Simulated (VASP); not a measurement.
# BiBrO (P4/nmm) in VASP: further runs

Aim: see how the results for BiBrO move with the level of theory and the settings. Levels: PBEsol, LDA, r2SCAN. Tasks: electric field gradients.

All numbers are computed with VASP 6.6.1; they aren't measurements. Logs are shortened: lines on timing, memory, paths and dates and some standing lists are left out, and cuts for length are marked.

### Step 1. The cell of the first run

Symmetry: P4/nmm, No. 129, tetragonal system. Conventional cell: a = 3.916 Å, b = 3.916 Å, c = 8.077 Å, α = 90.00°, β = 90.00°, γ = 90.00°. Within 3.1 Å of Bi (site symmetry 4mm) lie 4 O at 2.32 Å. Within 4.2 Å of Br (site symmetry 4mm) lie 6 Bi at 3.16 to 4.05 Å and 4 O at 3.40 Å and 8 Br at 3.75 to 3.92 Å. Within 3.1 Å of O (site symmetry -4m2) lie 4 Bi at 2.32 Å and 4 O at 2.77 Å.

### Step 2. Electric field gradients, PBEsol

INCAR

```
PREC = Accurate
ENCUT = 520
EDIFF = 1E-8
ISMEAR = 0
SIGMA = 0.01
LREAL = False
LASPH = True
NELM = 60
ALGO = Normal
ISIF = 2
LWAVE = False
LCHARG = False
GGA = PS
LEFG = True
NBANDS = 37
```

KPOINTS

```
Automatic mesh
0
Gamma
  5 5 3
```

POSCAR

```
BiBrO
1.0
    3.9160000000      0.0000000000      0.0000000000
    0.0000000000      3.9160000000      0.0000000000
    0.0000000000      0.0000000000      8.0770000000
Bi Br O
2 2 2
Direct
    0.5000000000      0.0000000000      0.8453262096
    0.0000000000      0.5000000000      0.1546737904
    0.5000000000      0.0000000000      0.3433962421
    0.0000000000      0.5000000000      0.6566037579
    0.5000000000      0.5000000000      0.0000000000
    0.0000000000      0.0000000000      0.0000000000
```

Potentials or basis: VASP PAW PBE potentials, release 64 (Bi_d, Br, O).

Run with:

```sh
$ cat potpaw_PBE.64/Bi_d/POTCAR potpaw_PBE.64/Br/POTCAR potpaw_PBE.64/O/POTCAR > POTCAR
$ mpirun -np 1 vasp_std > vasp.out
```

OUTCAR:

```text
PREC = Accurate
   ENCUT = 520
   EDIFF = 1E-8
   ISMEAR = 0
   LREAL = False
   LASPH = True
   NELM = 60
   ISIF = 2
   GGA = PS

 ion  position               nearest neighbor table
   1  0.500  0.000  0.845-   5 2.32   6 2.32   5 2.32   6 2.32   4 3.16   4 3.16   4 3.16   4 3.16
                             2 3.73   2 3.73   2 3.73   2 3.73
   2  0.000  0.500  0.155-   5 2.32   6 2.32   6 2.32   5 2.32   3 3.16   3 3.16   3 3.16   3 3.16
                             1 3.73   1 3.73   1 3.73   1 3.73
   3  0.500  0.000  0.343-   2 3.16   2 3.16   2 3.16   2 3.16
   4  0.000  0.500  0.657-   1 3.16   1 3.16   1 3.16   1 3.16
   5  0.500  0.500  0.000-   1 2.32   2 2.32   1 2.32   2 2.32
   6  0.000  0.000  0.000-   1 2.32   2 2.32   2 2.32   1 2.32

  LATTYP: Found a simple tetragonal cell.
 ALAT       =     3.9160000000
 C/A-ratio  =     2.0625638407

  Lattice vectors:

 A1 = (   3.9160000000,   0.0000000000,   0.0000000000)
 A2 = (   0.0000000000,   3.9160000000,   0.0000000000)
 A3 = (   0.0000000000,   0.0000000000,   8.0770000000)

Analysis of symmetry for initial positions (statically):
=====================================================================
 Subroutine PRICEL returns:
 Original cell was already a primitive cell.

 Routine SETGRP: Setting up the symmetry group for a
 simple tetragonal supercell.

 Subroutine GETGRP returns: Found 16 space group operations
 (whereof  8 operations were pure point group operations)
 out of a pool of 16 trial point group operations.

The static configuration has the point symmetry D_2d.
 The point group associated with its full space group is D_4h.

Analysis of symmetry for dynamics (positions and initial velocities):
=====================================================================
 Subroutine PRICEL returns:
 Original cell was already a primitive cell.

 Routine SETGRP: Setting up the symmetry group for a
 simple tetragonal supercell.

 Subroutine GETGRP returns: Found 16 space group operations
 (whereof  8 operations were pure point group operations)
 out of a pool of 16 trial point group operations.

The dynamic configuration has the point symmetry D_2d.
 The point group associated with its full space group is D_4h.

 Subroutine INISYM returns: Found 16 space group operations
 (whereof  8 operations are pure point group operations),
 and found     1 'primitive' translations

----------------------------------------------------------------------------------------

                                     Primitive cell

  volume of cell :     123.8612

  direct lattice vectors                    reciprocal lattice vectors
     3.916000000  0.000000000  0.000000000     0.255362615  0.000000000  0.000000000
     0.000000000  3.916000000  0.000000000     0.000000000  0.255362615  0.000000000
     0.000000000  0.000000000  8.077000000     0.000000000  0.000000000  0.123808345

  length of vectors
     3.916000000  3.916000000  8.077000000     0.255362615  0.255362615  0.123808345

  position of ions in fractional coordinates (direct lattice)
     0.500000000  0.000000000  0.845326210
     0.000000000  0.500000000  0.154673790
     0.500000000  0.000000000  0.343396242
     0.000000000  0.500000000  0.656603758
     0.500000000  0.500000000  0.000000000
     0.000000000  0.000000000  0.000000000

  ion indices of the primitive-cell ions
   primitive index   ion index
                 1           1
                 2           2
                 3           3
                 4           4
                 5           5
                 6           6

----------------------------------------------------------------------------------------
[... 49 lines left out ...]
   ISTART =      0    job   : 0-new  1-cont  2-samecut
   ICHARG =      2    charge: 1-file 2-atom 10-const
   ISPIN  =      1    spin polarized calculation?
   LNONCOLLINEAR =      F non collinear calculations
   LSORBIT =      F    spin-orbit coupling
   LASPH  =      T    aspherical Exc in radial PAW
   ENCUT  =  520.0 eV  38.22 Ry    6.18 a.u.   7.28  7.28 15.02*2*pi/ulx,y,z
   NELM   =     60;   NELMIN=  2; NELMDL= -5     # of ELM steps
   EDIFF  = 0.1E-07   stopping-criterion for ELM
   LREAL  =      F    real-space projection
   EDIFFG = 0.1E-06   stopping-criterion for IOM
   NSW    =      0    number of steps for IOM
   IBRION =     -1    ionic relax: 0-MD 1-quasi-New 2-CG
   NFREE  =      0    steps in history (QN), initial steepest desc. (CG)
   ISIF   =      2    stress and relaxation
   ISYM   =      2    0-nonsym 1-usesym 2-fastsym
   POTIM  = 0.5000    time-step for ionic-motion
   TEBEG  =    0.0;   TEEND  =   0.0 temperature during run
   PSTRESS=    0.0 pullay stress
   NELECT =      56.0000    total number of electrons
   NUPDOWN=      -1.0000    fix difference up-down
   EMIN   =  10.00;   EMAX   =-10.00  energy-range for DOS
   EFERMI =   0.00;   METHOD = LEGACY
   ISMEAR =     0;   SIGMA  =   0.01  broadening in eV -4-tet -1-fermi 0-gaus
   EFERMI_NEDOS =   21; number of points for ismear=-14 and -15
   IALGO  =     38    algorithm
   IMIX   =      4    mixing-type and parameters
     AMIX     =   0.40;   BMIX     =  1.00
     AMIX_MAG =   1.60;   BMIX_MAG =  1.00
  volume/ion in A,a.u.               =      20.64       139.31
  Fermi-wavevector in a.u.,A,eV,Ry     =   1.256490  2.374422 21.480429  1.578767
  Thomas-Fermi vector in A             =   2.390195
   LORBIT       =      0    0 simple, 1 ext, 2 COOP (PROOUT), +10 PAW based schemes
   GGA     = PS    functional components
   LHFCALC =     F    Hartree Fock is set to
   AEXX    =    0.0000 exact exchange contribution
   IVDW    =     0    specifies the selected vdW correction
   LEPSILON=     F    determine dielectric tensor
   LRPA    =     F    only Hartree local field effects (RPA)
 non-spin polarized calculation
 Gauss-broadening in eV      SIGMA  =   0.01
  energy-cutoff  :      520.00
  volume of cell :      123.86
 maximum number of plane-waves:      3344
 NGX is ok and might be reduce to    30
   NGX = 15   NGY = 15   NGZ = 31

 number of electron      55.9999981 magnetization

 Free energy of the ion-electron system (eV)
  ---------------------------------------------------
  ext. energy  EPLUGINS =         0.00000000
  ---------------------------------------------------
  free energy    TOTEN  =       -29.79109176 eV

  energy without entropy =      -29.79109176  energy(sigma->0) =      -29.79109176

 E-fermi :   4.2070     XC(G=0): -10.2468

 val. band max:        4.1325530030   @ k =   0.4000   0.0000   0.3333
 cond. band min:       6.2452527263   @ k =   0.0000   0.0000   0.3333
 fundamental gap:      2.1126997233
 Fermi energy:         4.2070216302

 k-point     1 :       0.0000    0.0000    0.0000
  band No.  band energies     occupation
      1     -17.9866      2.00000
      2     -17.7962      2.00000
      3     -17.7962      2.00000
      4     -17.7889      2.00000
      5     -17.7789      2.00000
      6     -17.7554      2.00000
[... 469 lines left out ...]
     36      13.8350      0.00000
     37      14.5619      0.00000

------------------------ aborting loop because EDIFF is reached ----------------------------------------

  FORCE on cell =-STRESS in cart. coord.  units (eV):
  Direction    XX          YY          ZZ          XY          YZ          ZX
  --------------------------------------------------------------------------------------
  -------------------------------------------------------------------------------------
  Total        0.0752920      0.0752920      0.3346446      0.0000000     -0.0000000      0.0000000
  in kB        0.9739214      0.9739214      4.3287148      0.0000000     -0.0000000      0.0000000
  external PRESSURE =       2.0921859 kB  Pullay stress =       0.0000000 kB

 VOLUME and BASIS-vectors are now :
 -----------------------------------------------------------------------------
  energy-cutoff  :      520.00
  volume of cell :      123.86
      direct lattice vectors                 reciprocal lattice vectors
     3.916000000  0.000000000  0.000000000     0.255362615  0.000000000  0.000000000
     0.000000000  3.916000000  0.000000000     0.000000000  0.255362615  0.000000000
     0.000000000  0.000000000  8.077000000     0.000000000  0.000000000  0.123808345

 POSITION                                       TOTAL-FORCE (eV/Angst)
 -----------------------------------------------------------------------------------
      1.95800      0.00000      6.82770         0.000000     -0.000000     -0.040818
      0.00000      1.95800      1.24930        -0.000000     -0.000000      0.040818
      1.95800      0.00000      2.77361         0.000000      0.000000     -0.000429
      0.00000      1.95800      5.30339         0.000000     -0.000000      0.000429
      1.95800      1.95800      0.00000         0.000000      0.000000      0.000000
      0.00000      0.00000      0.00000         0.000000     -0.000000      0.000000
 -----------------------------------------------------------------------------------
    total drift:                                0.000000      0.000000      0.000000

  FREE ENERGIE OF THE ION-ELECTRON SYSTEM (eV)
  ---------------------------------------------------
  free  energy   TOTEN  =       -29.7910917612 eV

  energy  without entropy=      -29.7910917612  energy(sigma->0) =      -29.79109176

 Electric field gradients (V/A^2)
---------------------------------------------------------------------
 ion       V_xx      V_yy      V_zz      V_xy      V_xz      V_yz
---------------------------------------------------------------------
   1      43.065    43.065   -86.131     0.000     0.000    -0.000
   2      43.065    43.065   -86.131    -0.000    -0.000     0.000
   3      28.433    28.433   -56.865     0.000     0.000    -0.000
   4      28.433    28.433   -56.865    -0.000    -0.000    -0.000
   5       2.556     2.556    -5.112     0.000     0.000    -0.000
   6       2.556     2.556    -5.112     0.000     0.000    -0.000
---------------------------------------------------------------------

 Electric field gradients after diagonalization (V/A^2)
 (convention: |V_zz| > |V_xx| > |V_yy|)
----------------------------------------------------------------------
 ion       V_xx      V_yy      V_zz     asymmetry (V_yy - V_xx)/ V_zz
----------------------------------------------------------------------
   1      43.065    43.065   -86.131       0.000
   2      43.065    43.065   -86.131       0.000
   3      28.433    28.433   -56.865       0.000
   4      28.433    28.433   -56.865       0.000
   5       2.556     2.556    -5.112       0.000
   6       2.556     2.556    -5.112       0.000
----------------------------------------------------------------------

           NMR quadrupolar parameters

 Cq : quadrupolar parameter    Cq=e*Q*V_zz/h
 eta: asymmetry parameters     (V_yy - V_xx)/ V_zz
 Q  : nuclear electric quadrupole moment in mb (millibarn)
----------------------------------------------------------------------
 ion       Cq(MHz)       eta       Q (mb)
----------------------------------------------------------------------
   1      -0.208       0.000       1.000
   2      -0.208       0.000       1.000
   3      -0.137       0.000       1.000
   4      -0.137       0.000       1.000
   5      -0.012       0.000       1.000
   6      -0.012       0.000       1.000
----------------------------------------------------------------------
```

It took 33 s on 1 thread of Intel Xeon 6975P-C (Granite Rapids), shared host; peak memory 0.24 GiB.

Results:

```
Free energy            : -29.7911 eV
Pressure               : 0.2 GPa
Largest force          : 0.041 eV/Å
Band gap on the k mesh : 2.11 eV, indirect (least direct gap 2.44 eV)
```

Forces in eV/Å, atoms in the order of the input:
```
Bi   0.000  0.000 -0.041
Bi   0.000  0.000  0.041
Br   0.000  0.000  0.000
Br   0.000  0.000  0.000
O    0.000  0.000  0.000
O    0.000  0.000  0.000
```

Electric field gradients, principal values (V/Å²):
```tsv
atom	least	middle	greatest (by size)
1 Bi	43.065	43.065	-86.131
2 Bi	43.065	43.065	-86.131
3 Br	28.433	28.433	-56.865
4 Br	28.433	28.433	-56.865
5 O	2.556	2.556	-5.112
6 O	2.556	2.556	-5.112
```

Caveat: without QUAD_EFG the Cq values of the log hold for a quadrupole moment of 1 mb, not for the nuclei; the PAW data sets were made with another functional, which shifts forces and pressure a little; spin-orbit coupling is left out, which moves the levels of the heavy elements.

[end of part 1 of 3]
